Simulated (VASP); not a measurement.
# KMgH3 in VASP: notebook

The runs below take KMgH3 through single point, with r2SCAN.

Program: VASP 6.6.1. These are calculated values, not measurements. Logs are shortened: lines on timing, memory, paths and dates and some standing lists are left out, and cuts for length are marked.

## Step 1: The cell of the first run

It takes space group Pm-3m (No. 221, cubic). The conventional cell has a = 4.186 Å, b = 4.186 Å, c = 4.186 Å, α = 90.00°, β = 90.00°, γ = 90.00°. Within 3.9 Å of K (site symmetry m-3m) lie 12 H at 2.96 Å and 8 Mg at 3.63 Å. Mg (site symmetry m-3m) has 6 H at 2.09 Å within 2.8 Å. Within 2.8 Å of H (site symmetry 4/mmm) lie 2 Mg at 2.09 Å.

## Step 2: Single point, r2SCAN (strain +0.040 along x and y, +0.040 along z)

Contents of POSCAR:

```
KMgH3
1.0
    4.1860000000      0.0000000000      0.0000000000
    0.0000000000      4.1860000000      0.0000000000
    0.0000000000      0.0000000000      4.1860000000
K Mg H
1 1 3
Direct
    0.0000000000      0.0000000000      0.0000000000
    0.5000000000      0.5000000000      0.5000000000
    0.0000000000      0.5000000000      0.5000000000
    0.5000000000      0.0000000000      0.5000000000
    0.5000000000      0.5000000000      0.0000000000
```

Contents of INCAR.step1:

```
PREC = Accurate ; ENCUT = 520
ISMEAR = 0 ; SIGMA = 0.05
LREAL = False ; LASPH = True
NELM = 100 ; NBANDS = 15
GGA = PE ; ALGO = Normal
EDIFF = 1E-4 ; LWAVE = True
LCHARG = False
```

Contents of INCAR.step2:

```
PREC = Accurate ; ENCUT = 520
EDIFF = 1E-7 ; ISMEAR = 0
SIGMA = 0.05 ; LREAL = False
LASPH = True ; NELM = 100
ALGO = Normal ; ISIF = 2
LWAVE = False ; LCHARG = False
METAGGA = R2SCAN ; LMIXTAU = True
NBANDS = 15 ; ISTART = 1
```

Contents of KPOINTS:

```
Automatic mesh
0
Gamma
  6 6 6
```

Potentials or basis: VASP PAW PBE potentials, release 64 (K_sv, Mg, H).

Started as:

```bash
cat potpaw_PBE.64/K_sv/POTCAR potpaw_PBE.64/Mg/POTCAR potpaw_PBE.64/H/POTCAR > POTCAR
cp INCAR.step1 INCAR
mpirun -np 1 vasp_std > vasp.out
cp INCAR.step2 INCAR
mpirun -np 1 vasp_std > vasp.out
```

OUTCAR:

```text
PREC = Accurate
   ENCUT = 520
   EDIFF = 1E-7
   ISMEAR = 0
   LREAL = False
   LASPH = True
   NELM = 100
   ISIF = 2
   METAGGA = R2SCAN
   ISTART = 1

 ion  position               nearest neighbor table
   1  0.000  0.000  0.000-   2 3.63   2 3.63   2 3.63   2 3.63   2 3.63   2 3.63   2 3.63   2 3.63

   2  0.500  0.500  0.500-   3 2.09   4 2.09   5 2.09   5 2.09   4 2.09   3 2.09   1 3.63   1 3.63
                             1 3.63   1 3.63   1 3.63   1 3.63   1 3.63   1 3.63
   3  0.000  0.500  0.500-   2 2.09   2 2.09
   4  0.500  0.000  0.500-   2 2.09   2 2.09
   5  0.500  0.500  0.000-   2 2.09   2 2.09

  LATTYP: Found a simple cubic cell.
 ALAT       =     4.1860000000

  Lattice vectors:

 A1 = (   4.1860000000,   0.0000000000,   0.0000000000)
 A2 = (   0.0000000000,   4.1860000000,   0.0000000000)
 A3 = (   0.0000000000,   0.0000000000,   4.1860000000)

Analysis of symmetry for initial positions (statically):
=====================================================================
 Subroutine PRICEL returns:
 Original cell was already a primitive cell.

 Routine SETGRP: Setting up the symmetry group for a
 simple cubic supercell.

 Subroutine GETGRP returns: Found 48 space group operations
 (whereof 48 operations were pure point group operations)
 out of a pool of 48 trial point group operations.

The static configuration has the point symmetry O_h .

Analysis of symmetry for dynamics (positions and initial velocities):
=====================================================================
 Subroutine PRICEL returns:
 Original cell was already a primitive cell.

 Routine SETGRP: Setting up the symmetry group for a
 simple cubic supercell.

 Subroutine GETGRP returns: Found 48 space group operations
 (whereof 48 operations were pure point group operations)
 out of a pool of 48 trial point group operations.

The dynamic configuration has the point symmetry O_h .

 Subroutine INISYM returns: Found 48 space group operations
 (whereof 48 operations are pure point group operations),
 and found     1 'primitive' translations

----------------------------------------------------------------------------------------

                                     Primitive cell

  volume of cell :      73.3496

  direct lattice vectors                    reciprocal lattice vectors
     4.186000000  0.000000000  0.000000000     0.238891543  0.000000000  0.000000000
     0.000000000  4.186000000  0.000000000     0.000000000  0.238891543  0.000000000
     0.000000000  0.000000000  4.186000000     0.000000000  0.000000000  0.238891543

  length of vectors
     4.186000000  4.186000000  4.186000000     0.238891543  0.238891543  0.238891543

  position of ions in fractional coordinates (direct lattice)
     0.000000000  0.000000000  0.000000000
     0.500000000  0.500000000  0.500000000
     0.000000000  0.500000000  0.500000000
     0.500000000  0.000000000  0.500000000
     0.500000000  0.500000000  0.000000000

  ion indices of the primitive-cell ions
   primitive index   ion index
                 1           1
                 2           2
                 3           3
                 4           4
                 5           5

----------------------------------------------------------------------------------------

 KPOINTS: Automatic mesh

Automatic generation of k-mesh.
 Grid dimensions read from file:
 generate k-points for:    6    6    6

 Generating k-lattice:

  Cartesian coordinates                     Fractional coordinates (reciprocal lattice)
     0.039815257  0.000000000  0.000000000     0.166666667  0.000000000  0.000000000
     0.000000000  0.039815257  0.000000000     0.000000000  0.166666667  0.000000000
     0.000000000  0.000000000  0.039815257     0.000000000  0.000000000  0.166666667

  Length of vectors
     0.039815257  0.039815257  0.039815257

  Shift w.r.t. Gamma in fractional coordinates (k-lattice)
     0.000000000  0.000000000  0.000000000

 Subroutine IBZKPT returns following result:
 ===========================================

 Found     20 irreducible k-points:

 Following reciprocal coordinates:
            Coordinates               Weight
  0.000000  0.000000  0.000000      1.000000
  0.166667  0.000000  0.000000      6.000000
  0.333333  0.000000  0.000000      6.000000
  0.500000  0.000000  0.000000      3.000000
  0.166667  0.166667  0.000000     12.000000
  0.333333  0.166667  0.000000     24.000000
[... 12 lines left out ...]
  0.500000  0.500000  0.333333      6.000000
  0.500000  0.500000  0.500000      1.000000
   k-points           NKPTS =     20   k-points in BZ     NKDIM =     20   number of bands    NBANDS=     15
   number of dos      NEDOS =    301   number of ions     NIONS =      5
   total plane-waves  NPLWV =  32768
   dimension x,y,z NGX =    32 NGY =   32 NGZ =   32
   dimension x,y,z NGXF=    64 NGYF=   64 NGZF=   64
   ions per type =               1   1   3
   NGX,Y,Z   is equivalent  to a cutoff of  12.71, 12.71, 12.71 a.u.
   NGXF,Y,Z  is equivalent  to a cutoff of  25.42, 25.42, 25.42 a.u.
 SYSTEM =  unknown system
   PREC   = accura    normal or accurate (medium, high low for compatibility)
   ISTART =      1    job   : 0-new  1-cont  2-samecut
   ICHARG =      0    charge: 1-file 2-atom 10-const
   ISPIN  =      1    spin polarized calculation?
   LNONCOLLINEAR =      F non collinear calculations
   LSORBIT =      F    spin-orbit coupling
   LASPH  =      T    aspherical Exc in radial PAW
   ENCUT  =  520.0 eV  38.22 Ry    6.18 a.u.   7.78  7.78  7.78*2*pi/ulx,y,z
   NELM   =    100;   NELMIN=  2; NELMDL=  0     # of ELM steps
   EDIFF  = 0.1E-06   stopping-criterion for ELM
   LREAL  =      F    real-space projection
   EDIFFG = 0.1E-05   stopping-criterion for IOM
   NSW    =      0    number of steps for IOM
   IBRION =     -1    ionic relax: 0-MD 1-quasi-New 2-CG
   NFREE  =      0    steps in history (QN), initial steepest desc. (CG)
   ISIF   =      2    stress and relaxation
   ISYM   =      2    0-nonsym 1-usesym 2-fastsym
   POTIM  = 0.5000    time-step for ionic-motion
   TEBEG  =    0.0;   TEEND  =   0.0 temperature during run
   PSTRESS=    0.0 pullay stress
   NELECT =      14.0000    total number of electrons
   NUPDOWN=      -1.0000    fix difference up-down
   EMIN   =  10.00;   EMAX   =-10.00  energy-range for DOS
   EFERMI =   0.00;   METHOD = LEGACY
   ISMEAR =     0;   SIGMA  =   0.05  broadening in eV -4-tet -1-fermi 0-gaus
   EFERMI_NEDOS =   21; number of points for ismear=-14 and -15
   IALGO  =     38    algorithm
   IMIX   =      4    mixing-type and parameters
     AMIX     =   0.40;   BMIX     =  1.00
     AMIX_MAG =   1.60;   BMIX_MAG =  1.00
  volume/ion in A,a.u.               =      14.67        99.00
  Fermi-wavevector in a.u.,A,eV,Ry     =   0.942580  1.781218 12.088196  0.888457
  Thomas-Fermi vector in A             =   2.070203
   LORBIT       =      0    0 simple, 1 ext, 2 COOP (PROOUT), +10 PAW based schemes
   METAGGA = R2SCAN    functional components
   LHFCALC =     F    Hartree Fock is set to
   AEXX    =    0.0000 exact exchange contribution
   IVDW    =     0    specifies the selected vdW correction
   LEPSILON=     F    determine dielectric tensor
   LRPA    =     F    only Hartree local field effects (RPA)
 non-spin polarized calculation
 Gauss-broadening in eV      SIGMA  =   0.05
  energy-cutoff  :      520.00
  volume of cell :       73.35
 maximum number of plane-waves:      2008
 NGX is ok and might be reduce to    32
   NGX = 15   NGY = 15   NGZ = 15

 number of electron      13.9999997 magnetization

 Free energy of the ion-electron system (eV)
  ---------------------------------------------------
  ext. energy  EPLUGINS =         0.00000000
  ---------------------------------------------------
  free energy    TOTEN  =       -22.18246247 eV

  energy without entropy =      -22.18246247  energy(sigma->0) =      -22.18246247

 E-fermi :  -0.6401     XC(G=0):  -8.2650

 val. band max:       -0.9697565747   @ k =   0.5000   0.0000   0.0000
 cond. band min:       1.7021605557   @ k =   0.5000   0.5000   0.5000
 fundamental gap:      2.6719171304
 Fermi energy:        -0.6401163381

 k-point     1 :       0.0000    0.0000    0.0000
  band No.  band energies     occupation
      1     -31.2446      2.00000
      2     -13.9365      2.00000
      3     -13.9365      2.00000
      4     -13.9365      2.00000
      5      -6.0304      2.00000
      6      -1.3201      2.00000
      7      -1.3201      2.00000
      8       5.0804      0.00000
      9       5.0804      0.00000
     10       5.0804      0.00000
     11       7.6019      0.00000
     12       7.6019      0.00000
     13       8.6394      0.00000
     14       8.6394      0.00000
     15       8.6394      0.00000

 k-point     2 :       0.1667    0.0000    0.0000
  band No.  band energies     occupation
      1     -31.2429      2.00000
      2     -13.9755      2.00000
      3     -13.9333      2.00000
      4     -13.9333      2.00000
      5      -5.7996      2.00000
      6      -1.7295      2.00000
      7      -1.2401      2.00000
      8       5.0399      0.00000
      9       5.0399      0.00000
     10       5.2249      0.00000
     11       6.9517      0.00000
     12       7.8468      0.00000
     13       8.5586      0.00000
     14       8.5586      0.00000
     15       8.7382      0.00000
[... 293 lines left out ...]
      3     -14.0320      2.00000
      4     -13.9967      2.00000
      5      -3.0632      2.00000
      6      -2.8316      2.00000
      7      -2.8316      2.00000
      8       2.3297      0.00000
      9       4.4284      0.00000
     10       5.2673      0.00000
     11       5.2673      0.00000
     12       9.4624      0.00000
     13       9.4649      0.00000
     14       9.4649      0.00000
     15       9.9521      0.00000

 k-point    20 :       0.5000    0.5000    0.5000
  band No.  band energies     occupation
      1     -31.2255      2.00000
      2     -14.0246      2.00000
      3     -14.0246      2.00000
      4     -14.0246      2.00000
      5      -2.8449      2.00000
      6      -2.8449      2.00000
      7      -2.8449      2.00000
      8       1.7022      0.00000
      9       5.0165      0.00000
     10       5.0165      0.00000
     11       5.0165      0.00000
     12       9.5912      0.00000
     13       9.5912      0.00000
     14       9.5912      0.00000
     15       9.9886      0.00000

------------------------ aborting loop because EDIFF is reached ----------------------------------------

  FORCE on cell =-STRESS in cart. coord.  units (eV):
  Direction    XX          YY          ZZ          XY          YZ          ZX
  --------------------------------------------------------------------------------------
  -------------------------------------------------------------------------------------
  Total       -1.9679391     -1.9679391     -1.9679391      0.0000000     -0.0000000      0.0000000
  in kB      -42.9857551    -42.9857551    -42.9857551      0.0000000     -0.0000000      0.0000000
  external PRESSURE =     -42.9857551 kB  Pullay stress =       0.0000000 kB

 VOLUME and BASIS-vectors are now :
 -----------------------------------------------------------------------------
  energy-cutoff  :      520.00
  volume of cell :       73.35
      direct lattice vectors                 reciprocal lattice vectors
     4.186000000  0.000000000  0.000000000     0.238891543  0.000000000  0.000000000
     0.000000000  4.186000000  0.000000000     0.000000000  0.238891543  0.000000000
     0.000000000  0.000000000  4.186000000     0.000000000  0.000000000  0.238891543

 POSITION                                       TOTAL-FORCE (eV/Angst)
 -----------------------------------------------------------------------------------
      0.00000      0.00000      0.00000         0.000000      0.000000      0.000000
      2.09300      2.09300      2.09300         0.000000      0.000000      0.000000
      0.00000      2.09300      2.09300         0.000000      0.000000      0.000000
      2.09300      0.00000      2.09300         0.000000      0.000000      0.000000
      2.09300      2.09300      0.00000         0.000000      0.000000      0.000000
 -----------------------------------------------------------------------------------
    total drift:                                0.000000     -0.000000      0.000000

  FREE ENERGIE OF THE ION-ELECTRON SYSTEM (eV)
  ---------------------------------------------------
  free  energy   TOTEN  =       -22.1824624722 eV

  energy  without entropy=      -22.1824624722  energy(sigma->0) =      -22.18246247
```

Wall time 74 s (1 thread of Intel Xeon 8481C, shared host); peak memory 0.2 GiB.

What came out:

```yaml
Free_energy: -22.1825 eV
Pressure: -4.3 GPa
Band_gap_on_the_k_mesh: 2.67 eV (least direct gap 4.55 eV)
```

Levels at points of the mesh, in eV from the valence-band top:
```tsv
k point	band 3	band 4	band 5	band 6	band 7	band 8	band 9	band 10	band 11	band 12
(0.00, 0.00, 0.00)	-12.97	-12.97	-5.06	-0.35	-0.35	6.05	6.05	6.05	8.57	8.57
(0.50, 0.00, 0.00)	-12.95	-12.95	-3.61	-2.47	0.00	5.85	5.85	6.51	7.67	8.76
(0.50, 0.50, 0.00)	-13.08	-12.94	-2.60	-1.82	-1.82	4.19	6.23	7.49	7.49	8.11
(0.50, 0.50, 0.50)	-13.05	-13.05	-1.88	-1.88	-1.88	2.67	5.99	5.99	5.99	10.56
```

Caveat: the cell differs from its parent crystal (strain +0.040 along x and y, +0.040 along z); the cell stands under tension; the PAW data sets were made with another functional, which shifts forces and pressure a little. A k mesh can miss the band edges.

## Step 3: Single point, r2SCAN (strain -0.040 along x and y, -0.040 along z)

POSCAR: that of step 2 with these lines changed.

```diff
@@ -2,5 +2,5 @@
 1.0
-    4.1860000000      0.0000000000      0.0000000000
-    0.0000000000      4.1860000000      0.0000000000
-    0.0000000000      0.0000000000      4.1860000000
+    3.8640000000      0.0000000000      0.0000000000
+    0.0000000000      3.8640000000      0.0000000000
+    0.0000000000      0.0000000000      3.8640000000
 K Mg H
```

Contents of INCAR.step1:

```
SYSTEM = KMgH3
PREC = Accurate
ENCUT = 520
ISMEAR = 0
SIGMA = 0.05
LREAL = .FALSE.
LASPH = .TRUE.
NELM = 80
NBANDS = 15
GGA = PE
ALGO = Normal
EDIFF = 1E-4
LWAVE = .TRUE.
LCHARG = .FALSE.
```

Contents of INCAR.step2:

```
SYSTEM = KMgH3
PREC = Accurate
ENCUT = 520
EDIFF = 1E-6
ISMEAR = 0
SIGMA = 0.05
LREAL = .FALSE.
LASPH = .TRUE.
NELM = 80
ALGO = Normal
ISIF = 2
LWAVE = .FALSE.
LCHARG = .TRUE.
METAGGA = R2SCAN
LMIXTAU = .TRUE.
LELF = .TRUE.
LVHAR = .TRUE.
NBANDS = 15
ISTART = 1
```

Contents of KPOINTS:

```
Automatic mesh
0
G
  6 6 6
  0 0 0
```

Potentials or basis: VASP PAW PBE potentials, release 64 (K_sv, Mg, H).

Started as:

```bash
cat potpaw_PBE.64/K_sv/POTCAR potpaw_PBE.64/Mg/POTCAR potpaw_PBE.64/H/POTCAR > POTCAR
cp INCAR.step1 INCAR
mpirun -np 1 vasp_std > vasp.out
cp INCAR.step2 INCAR
mpirun -np 1 vasp_std > vasp.out
```

OUTCAR:

```text
SYSTEM = KMgH3
   PREC = Accurate
   ENCUT = 520
   EDIFF = 1E-6
   ISMEAR = 0
   LREAL = .FALSE.
   LASPH = .TRUE.
   NELM = 80
   ISIF = 2
   METAGGA = R2SCAN
   ISTART = 1

 ion  position               nearest neighbor table
   1  0.000  0.000  0.000-   2 3.35   2 3.35   2 3.35   2 3.35   2 3.35   2 3.35   2 3.35   2 3.35

   2  0.500  0.500  0.500-   3 1.93   4 1.93   5 1.93   5 1.93   4 1.93   3 1.93   1 3.35   1 3.35
                             1 3.35   1 3.35   1 3.35   1 3.35   1 3.35   1 3.35
   3  0.000  0.500  0.500-   2 1.93   2 1.93
   4  0.500  0.000  0.500-   2 1.93   2 1.93
   5  0.500  0.500  0.000-   2 1.93   2 1.93

  LATTYP: Found a simple cubic cell.
 ALAT       =     3.8640000000

  Lattice vectors:

 A1 = (   3.8640000000,   0.0000000000,   0.0000000000)
 A2 = (   0.0000000000,   3.8640000000,   0.0000000000)
 A3 = (   0.0000000000,   0.0000000000,   3.8640000000)

Analysis of symmetry for initial positions (statically):
=====================================================================
[... 191 lines left out ...]
      9       6.9135      0.00000
     10       6.9135      0.00000
     11       9.0811      0.00000
     12       9.0811      0.00000
     13      10.1361      0.00000
     14      10.1361      0.00000
[... 329 lines left out ...]
      2     -12.9240      2.00000
      3     -12.9240      2.00000
      4     -12.9240      2.00000
      5      -2.3527      2.00000
      6      -2.3527      2.00000
      7      -2.3527      2.00000
      8       3.4731      0.00000
      9       6.6907      0.00000
     10       6.6907      0.00000
     11       6.6907      0.00000
     12      11.5480      0.00000
     13      11.5480      0.00000
     14      11.5480      0.00000
     15      11.8670      0.00000

------------------------ aborting loop because EDIFF is reached ----------------------------------------

  FORCE on cell =-STRESS in cart. coord.  units (eV):
  Direction    XX          YY          ZZ          XY          YZ          ZX
  --------------------------------------------------------------------------------------
  -------------------------------------------------------------------------------------
  Total        1.5139747      1.5139747      1.5139747      0.0000000     -0.0000000      0.0000000
  in kB       42.0453387     42.0453387     42.0453387      0.0000000     -0.0000000      0.0000000
  external PRESSURE =      42.0453387 kB  Pullay stress =       0.0000000 kB

 VOLUME and BASIS-vectors are now :
 -----------------------------------------------------------------------------
  energy-cutoff  :      520.00
  volume of cell :       57.69
      direct lattice vectors                 reciprocal lattice vectors
     3.864000000  0.000000000  0.000000000     0.258799172  0.000000000  0.000000000
     0.000000000  3.864000000  0.000000000     0.000000000  0.258799172  0.000000000
     0.000000000  0.000000000  3.864000000     0.000000000  0.000000000  0.258799172

 POSITION                                       TOTAL-FORCE (eV/Angst)
 -----------------------------------------------------------------------------------
      0.00000      0.00000      0.00000         0.000000      0.000000      0.000000
      1.93200      1.93200      1.93200         0.000000      0.000000      0.000000
      0.00000      1.93200      1.93200         0.000000      0.000000      0.000000
      1.93200      0.00000      1.93200         0.000000      0.000000      0.000000
      1.93200      1.93200      0.00000         0.000000      0.000000      0.000000
 -----------------------------------------------------------------------------------
    total drift:                                0.000000      0.000000     -0.000000

  FREE ENERGIE OF THE ION-ELECTRON SYSTEM (eV)
  ---------------------------------------------------
  free  energy   TOTEN  =       -22.2536424438 eV

  energy  without entropy=      -22.2536424438  energy(sigma->0) =      -22.25364244
```

Wall time 81 s (1 thread of Intel Xeon 8481C, shared host); peak memory 0.18 GiB.

Results:

* Free energy: -22.2536 eV
* Pressure: 4.2 GPa
* Band gap on the k mesh: 3.55 eV (least direct gap 5.83 eV)

Caveat: the cell differs from its parent crystal (strain -0.040 along x and y, -0.040 along z); the cell stands under pressure; the PAW data sets were made with another functional, which shifts forces and pressure a little. A k mesh can miss the band edges.

(Continued in part 2 of 2.)
